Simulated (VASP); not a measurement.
The system is LaBi.

```
La Bi
1.0
     0.00000    3.28250    3.28250
     3.28250    0.00000    3.28250
     3.28250    3.28250    0.00000
La Bi
1 1
Direct
  0.00000 0.00000 0.00000
  0.50000 0.50000 0.50000
```

| Item | Value |
| --- | --- |
| Program | VASP 6.6.1 |
| Task | relaxation of cell and atoms |
| Functional | PBE |
| Potentials or basis | VASP PAW PBE potentials, release 64 (La, Bi_d) |
| Cutoff | 600 eV |
| k mesh | 12 × 12 × 12 |
| Occupations | gaussian, width 0.1 eV |
| Spin | no spin polarisation |

At the start: pressure 2.2 GPa; volume 35.37 Å³/atom.

Task: Where does the relaxation end?

Result: Over 5 steps the energy falls by 9.8 meV/atom and the volume is 36.87 Å³/atom (+4.2 %); space group Fm-3m (No. 225, to 0.05 Å).

Step by step:
| step | energy change (eV) | largest force (eV/Å) | pressure (GPa) | volume (Å³) |
| --- | --- | --- | --- | --- |
| 1 | 0.0000 | 0.0000 | 2.16 | 70.74 |
| 2 | -0.0119 | 0.0000 | -1.20 | 75.73 |
| 3 | -0.0195 | 0.0000 | 0.02 | 73.74 |
| 4 | -0.0195 | 0.0000 | -0.03 | 73.80 |
| 5 | -0.0195 | 0.0000 | 0.00 | 73.73 |

Final structure:
```xyz
2
Lattice="0.0000 3.3282 3.3282 3.3282 0.0000 3.3282 3.3282 3.3282 0.0000" Properties=species:S:1:pos:R:3 pbc="T T T"
La    3.3282    3.3282    0.0000
Bi    3.3282    3.3282    3.3282
```

Run time: the PBE cell relaxation behind this (2 atoms in its input) took 21 min (wall time) on one MPI rank of Intel Xeon Platinum 8488C (Sapphire Rapids). Launch command: `mpirun -np 1 vasp_std > vasp.out`. The host was shared, so the time is rough.
